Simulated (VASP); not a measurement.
# CrCoPt2 (P4/mmm) in VASP: single point with PBEsol

Aim: the single point of CrCoPt2 with PBEsol.

All numbers are computed with VASP 6.6.1; they aren't measurements. Logs are shortened: lines on timing, memory, paths and dates and some standing lists are left out, and cuts for length are marked.

### 1 The cell of the first run

It takes space group P4/mmm (No. 123, tetragonal). Conventional cell: a = 3.819 Å, b = 3.819 Å, c = 3.746 Å, α = 90.00°, β = 90.00°, γ = 90.00°. Within 3.5 Å of Cr (site symmetry 4/mmm) lie 8 Pt at 2.67 Å and 4 Co at 2.70 Å. Within 3.5 Å of Co (site symmetry 4/mmm) lie 8 Pt at 2.67 Å and 4 Cr at 2.70 Å. Within 3.5 Å of Pt (site symmetry mmm) lie 4 Cr at 2.67 Å and 4 Co at 2.67 Å and 4 Pt at 2.70 Å.

### 2 Single point, PBEsol, collinear spin, ferrimagnetic start

INCAR reads:

```
PREC = Accurate
ENCUT = 520
EDIFF = 1E-6
ISMEAR = -1
SIGMA = 0.05
LREAL = F
LASPH = T
NELM = 150
ALGO = Normal
ISIF = 2
LWAVE = F
LCHARG = F
ISPIN = 2
MAGMOM = 2.6 -1.4 0 0
LORBIT = 11
LMAXMIX = 4
GGA = PS
NBANDS = 32
```

KPOINTS reads:

```
regular mesh
0
Gamma
  8 8 8
```

POSCAR reads:

```
CrCoPt2
1.0
    3.8190000000      0.0000000000      0.0000000000
    0.0000000000      3.8190000000      0.0000000000
    0.0000000000      0.0000000000      3.7460000000
Cr Co Pt
1 1 2
Direct
    0.0000000000      0.0000000000      0.0000000000
    0.5000000000      0.5000000000      0.0000000000
    0.0000000000      0.5000000000      0.5000000000
    0.5000000000      0.0000000000      0.5000000000
```

Potentials or basis: VASP PAW PBE potentials, release 64 (Cr_pv, Co, Pt).

On the command line:

```
$ cat potpaw_PBE.64/Cr_pv/POTCAR potpaw_PBE.64/Co/POTCAR potpaw_PBE.64/Pt/POTCAR > POTCAR
$ mpirun -np 1 vasp_std > vasp.out
```

OUTCAR:

```text
PREC = Accurate
   ENCUT = 520
   EDIFF = 1E-6
   ISMEAR = -1
   LREAL = F
   LASPH = T
   NELM = 150
   ISIF = 2
   ISPIN = 2
   LORBIT = 11
   GGA = PS

 ion  position               nearest neighbor table
   1  0.000  0.000  0.000-   3 2.67   4 2.67   3 2.67   4 2.67   3 2.67   3 2.67   4 2.67   4 2.67
                             2 2.70   2 2.70   2 2.70   2 2.70
   2  0.500  0.500  0.000-   3 2.67   4 2.67   3 2.67   4 2.67   4 2.67   4 2.67   3 2.67   3 2.67
                             1 2.70   1 2.70   1 2.70   1 2.70
   3  0.000  0.500  0.500-   1 2.67   2 2.67   1 2.67   2 2.67   1 2.67   1 2.67   2 2.67   2 2.67
                             4 2.70   4 2.70   4 2.70   4 2.70
   4  0.500  0.000  0.500-   1 2.67   2 2.67   1 2.67   2 2.67   2 2.67   2 2.67   1 2.67   1 2.67
                             3 2.70   3 2.70   3 2.70   3 2.70

  LATTYP: Found a simple tetragonal cell.
 ALAT       =     3.8190000000
 C/A-ratio  =     0.9808850484

  Lattice vectors:

 A1 = (   3.8190000000,   0.0000000000,   0.0000000000)
 A2 = (   0.0000000000,   3.8190000000,   0.0000000000)
 A3 = (   0.0000000000,   0.0000000000,   3.7460000000)

Analysis of symmetry for initial positions (statically):
=====================================================================
 Subroutine PRICEL returns:
 Original cell was already a primitive cell.

 Routine SETGRP: Setting up the symmetry group for a
 simple tetragonal supercell.

 Subroutine GETGRP returns: Found 16 space group operations
 (whereof 16 operations were pure point group operations)
 out of a pool of 16 trial point group operations.

The static configuration has the point symmetry D_4h.

Analysis of symmetry for dynamics (positions and initial velocities):
=====================================================================
 Subroutine PRICEL returns:
 Original cell was already a primitive cell.

 Routine SETGRP: Setting up the symmetry group for a
 simple tetragonal supercell.

 Subroutine GETGRP returns: Found 16 space group operations
 (whereof 16 operations were pure point group operations)
 out of a pool of 16 trial point group operations.

The dynamic configuration has the point symmetry D_4h.

Analysis of structural, dynamic, and magnetic symmetry:
=====================================================================
 Subroutine PRICEL returns:
 Original cell was already a primitive cell.

 Routine SETGRP: Setting up the symmetry group for a
 simple tetragonal supercell.

 Subroutine GETGRP returns: Found 16 space group operations
 (whereof 16 operations were pure point group operations)
 out of a pool of 16 trial point group operations.

The overall configuration has the point symmetry D_4h.

 Subroutine INISYM returns: Found 16 space group operations
 (whereof 16 operations are pure point group operations),
 and found     1 'primitive' translations

----------------------------------------------------------------------------------------

                                     Primitive cell

  volume of cell :      54.6345

  direct lattice vectors                    reciprocal lattice vectors
     3.819000000  0.000000000  0.000000000     0.261848651  0.000000000  0.000000000
     0.000000000  3.819000000  0.000000000     0.000000000  0.261848651  0.000000000
     0.000000000  0.000000000  3.746000000     0.000000000  0.000000000  0.266951415

  length of vectors
     3.819000000  3.819000000  3.746000000     0.261848651  0.261848651  0.266951415

  position of ions in fractional coordinates (direct lattice)
     0.000000000  0.000000000  0.000000000
     0.500000000  0.500000000  0.000000000
     0.000000000  0.500000000  0.500000000
     0.500000000  0.000000000  0.500000000

  ion indices of the primitive-cell ions
   primitive index   ion index
                 1           1
                 2           2
                 3           3
                 4           4

----------------------------------------------------------------------------------------

 KPOINTS: regular mesh

Automatic generation of k-mesh.
 Grid dimensions read from file:
 generate k-points for:    8    8    8

 Generating k-lattice:

  Cartesian coordinates                     Fractional coordinates (reciprocal lattice)
     0.032731081  0.000000000  0.000000000     0.125000000  0.000000000  0.000000000
     0.000000000  0.032731081  0.000000000     0.000000000  0.125000000  0.000000000
     0.000000000  0.000000000  0.033368927     0.000000000  0.000000000  0.125000000

  Length of vectors
     0.032731081  0.032731081  0.033368927

  Shift w.r.t. Gamma in fractional coordinates (k-lattice)
     0.000000000  0.000000000  0.000000000

 Subroutine IBZKPT returns following result:
 ===========================================

 Found     75 irreducible k-points:

 Following reciprocal coordinates:
            Coordinates               Weight
  0.000000  0.000000  0.000000      1.000000
  0.125000  0.000000  0.000000      4.000000
  0.250000  0.000000  0.000000      4.000000
  0.375000  0.000000  0.000000      4.000000
  0.500000  0.000000  0.000000      2.000000
  0.125000  0.125000  0.000000      4.000000
[... 16 lines left out ...]
  0.375000  0.125000  0.125000     16.000000
  0.500000  0.125000  0.125000      8.000000
 [... further k-points ...]
   k-points           NKPTS =     75   k-points in BZ     NKDIM =     75   number of bands    NBANDS=     32
   number of dos      NEDOS =    301   number of ions     NIONS =      4
   total plane-waves  NPLWV =  21952
   dimension x,y,z NGX =    28 NGY =   28 NGZ =   28
   dimension x,y,z NGXF=    56 NGYF=   56 NGZF=   56
   ions per type =               1   1   2
   NGX,Y,Z   is equivalent  to a cutoff of  12.19, 12.19, 12.43 a.u.
   NGXF,Y,Z  is equivalent  to a cutoff of  24.38, 24.38, 24.85 a.u.
 SYSTEM =  unknown system
   PREC   = accura    normal or accurate (medium, high low for compatibility)
   ISTART =      0    job   : 0-new  1-cont  2-samecut
   ICHARG =      2    charge: 1-file 2-atom 10-const
   ISPIN  =      2    spin polarized calculation?
   LNONCOLLINEAR =      F non collinear calculations
   LSORBIT =      F    spin-orbit coupling
   LASPH  =      T    aspherical Exc in radial PAW
   ENCUT  =  520.0 eV  38.22 Ry    6.18 a.u.   7.10  7.10  6.97*2*pi/ulx,y,z
   NELM   =    150;   NELMIN=  2; NELMDL= -5     # of ELM steps
   EDIFF  = 0.1E-05   stopping-criterion for ELM
   LREAL  =      F    real-space projection
[... 7 lines left out ...]
   TEBEG  =    0.0;   TEEND  =   0.0 temperature during run
   PSTRESS=    0.0 pullay stress
   NELECT =      41.0000    total number of electrons
   NUPDOWN=      -1.0000    fix difference up-down
   EMIN   =  10.00;   EMAX   =-10.00  energy-range for DOS
   EFERMI =   0.00;   METHOD = LEGACY
   ISMEAR =    -1;   SIGMA  =   0.05  broadening in eV -4-tet -1-fermi 0-gaus
   EFERMI_NEDOS =   21; number of points for ismear=-14 and -15
   IALGO  =     38    algorithm
   IMIX   =      4    mixing-type and parameters
     AMIX     =   0.40;   BMIX     =  1.00
     AMIX_MAG =   1.60;   BMIX_MAG =  1.00
  volume/ion in A,a.u.               =      13.66        92.17
  Fermi-wavevector in a.u.,A,eV,Ry     =   1.487694  2.811335 30.112889  2.213235
  Thomas-Fermi vector in A             =   2.600823
   LORBIT       =     11    0 simple, 1 ext, 2 COOP (PROOUT), +10 PAW based schemes
   GGA     = PS    functional components
   LHFCALC =     F    Hartree Fock is set to
   AEXX    =    0.0000 exact exchange contribution
   IVDW    =     0    specifies the selected vdW correction
   LEPSILON=     F    determine dielectric tensor
   LRPA    =     F    only Hartree local field effects (RPA)
 spin polarized calculation
  energy-cutoff  :      520.00
  volume of cell :       54.63
 maximum number of plane-waves:      1490
   NGX = 15   NGY = 15   NGZ = 13

 number of electron      40.9999980 magnetization       1.1330235

 Free energy of the ion-electron system (eV)
  ---------------------------------------------------
  ext. energy  EPLUGINS =         0.00000000
  ---------------------------------------------------
  free energy    TOTEN  =       -32.57877162 eV

  energy without entropy =      -32.54607579  energy(sigma->0) =      -32.56242370

 E-fermi :  10.6139     XC(G=0): -13.4043

 val. band max:       10.6016867502   @ k =   0.1250   0.1250   0.1250
 cond. band min:      10.6138855495   @ k =   0.3750   0.1250   0.2500
 fundamental gap:      0.0121987993
 Fermi energy:        10.6138667386

 spin component 1

 k-point     1 :       0.0000    0.0000    0.0000
  band No.  band energies     occupation
      1     -33.6548      1.00000
      2     -33.6463      1.00000
      3     -33.6463      1.00000
      4       0.8228      1.00000
      5       3.5356      1.00000
      6       4.2872      1.00000
[... 24 lines left out ...]
     31      21.7299      0.00000
     32      21.8574      0.00000
[... 774 lines left out ...]
      2     -33.6537      1.00000
      3     -33.6476      1.00000
      4       3.8147      1.00000
      5       3.9031      1.00000
      6       5.4754      1.00000
[... 24 lines left out ...]
     31      21.5124      0.00000
     32      22.2806      0.00000

 [... further k-points ...]

 spin component 2

 k-point     1 :       0.0000    0.0000    0.0000
  band No.  band energies     occupation
      1     -31.0160      1.00000
      2     -30.9800      1.00000
      3     -30.9800      1.00000
      4       0.9580      1.00000
      5       3.6430      1.00000
      6       4.2500      1.00000
[... 24 lines left out ...]
     31      22.1817      0.00000
     32      22.1974      0.00000
[... 774 lines left out ...]
      2     -30.9890      1.00000
      3     -30.9816      1.00000
      4       3.8906      1.00000
      5       4.1094      1.00000
      6       5.7037      1.00000
[... 24 lines left out ...]
     31      21.4211      0.00000
     32      22.9386      0.00000

 [... further k-points ...]
[... 5 lines left out ...]
  --------------------------------------------------------------------------------------
  -------------------------------------------------------------------------------------
  Total       -2.3383927     -2.3383927     -2.9805437      0.0000000      0.0000000      0.0000000
  in kB      -68.5742308    -68.5742308    -87.4055438      0.0000000      0.0000000      0.0000000
  external PRESSURE =     -74.8513351 kB  Pullay stress =       0.0000000 kB

 VOLUME and BASIS-vectors are now :
 -----------------------------------------------------------------------------
  energy-cutoff  :      520.00
  volume of cell :       54.63
      direct lattice vectors                 reciprocal lattice vectors
     3.819000000  0.000000000  0.000000000     0.261848651  0.000000000  0.000000000
     0.000000000  3.819000000  0.000000000     0.000000000  0.261848651  0.000000000
     0.000000000  0.000000000  3.746000000     0.000000000  0.000000000  0.266951415

 POSITION                                       TOTAL-FORCE (eV/Angst)
 -----------------------------------------------------------------------------------
      0.00000      0.00000      0.00000         0.000000      0.000000      0.000000
      1.90950      1.90950      0.00000         0.000000      0.000000      0.000000
      0.00000      1.90950      1.87300         0.000000      0.000000      0.000000
      1.90950      0.00000      1.87300         0.000000      0.000000      0.000000
 -----------------------------------------------------------------------------------
    total drift:                                0.000000      0.000000      0.000000

  FREE ENERGIE OF THE ION-ELECTRON SYSTEM (eV)
  ---------------------------------------------------
  free  energy   TOTEN  =       -32.5787716202 eV

  energy  without entropy=      -32.5460757877  energy(sigma->0) =      -32.56242370

 total charge

# of ion       s       p       d       tot
------------------------------------------
    1        0.332   6.289   4.055  10.677
    2        0.415   0.451   7.252   8.119
    3        0.725   0.697   8.016   9.438
    4        0.725   0.697   8.016   9.438
--------------------------------------------------
tot          2.197   8.136  27.340  37.672

 magnetization (x)

# of ion       s       p       d       tot
------------------------------------------
    1        0.021   0.047   2.583   2.651
    2       -0.012  -0.013  -1.376  -1.401
    3       -0.007   0.017  -0.145  -0.135
    4       -0.007   0.017  -0.145  -0.135
--------------------------------------------------
tot         -0.005   0.067   0.916   0.979
```

It took 7.3 min on 1 thread of Intel Xeon 8259CL, shared host; peak memory 0.33 GiB.

What came out:

```yaml
Free_energy: -32.5788 eV
Pressure: -7.5 GPa
Net_moment: 1.13 μB per cell
Site_moments: Cr +2.65; Co -1.40; Pt -0.14 μB
Valence_electrons_inside_the_program's_atomic_spheres: Cr 10.68; Co 8.12; Pt 9.44
```

Levels at points of the mesh, in eV from the Fermi level:
Spin up:
```tsv
k point	band 19	band 20	band 21	band 22	band 23	band 24
(0.00, 0.00, 0.00)	0.62	0.68	0.78	0.78	0.84	0.84
(0.50, 0.00, 0.00)	-0.71	-0.70	-0.59	-0.35	-0.07	0.79
(0.50, 0.50, 0.00)	-1.67	-1.23	-0.69	-0.34	-0.34	1.64
(0.00, 0.00, 0.50)	-0.88	-0.57	-0.57	-0.50	-0.03	0.62
(0.50, 0.00, 0.50)	-0.90	-0.79	-0.64	-0.50	-0.46	1.59
(0.50, 0.50, 0.50)	-0.59	0.28	0.28	0.40	0.41	0.45
```
Spin down:
```csv
k point,band 16,band 17,band 18,band 19,band 20,band 21,band 22,band 23,band 24,band 25
"(0.00, 0.00, 0.00)",-0.44,-0.36,-0.36,0.51,1.86,1.86,1.90,1.97,2.04,2.23
"(0.50, 0.00, 0.00)",-1.96,-1.87,-1.70,-1.09,-0.38,0.63,0.70,1.38,1.70,2.57
"(0.50, 0.50, 0.00)",-2.33,-1.93,-1.89,-1.77,-1.64,0.57,0.57,1.29,2.09,2.09
"(0.00, 0.00, 0.50)",-2.35,-2.00,-1.82,-0.97,0.23,0.23,0.51,0.84,1.33,1.75
"(0.50, 0.00, 0.50)",-2.77,-1.85,-1.75,-1.65,-1.56,0.62,0.92,1.19,1.38,1.64
"(0.50, 0.50, 0.50)",-0.66,-0.53,-0.53,-0.39,-0.38,-0.38,-0.32,1.52,1.52,1.62
```

Caveat: the cell stands under tension; an empty level that is flat over the whole mesh marks a ghost state of the potentials, not a band; the PAW data sets were made with another functional, which shifts forces and pressure a little; spin-orbit coupling is left out, which moves the levels of the heavy elements.
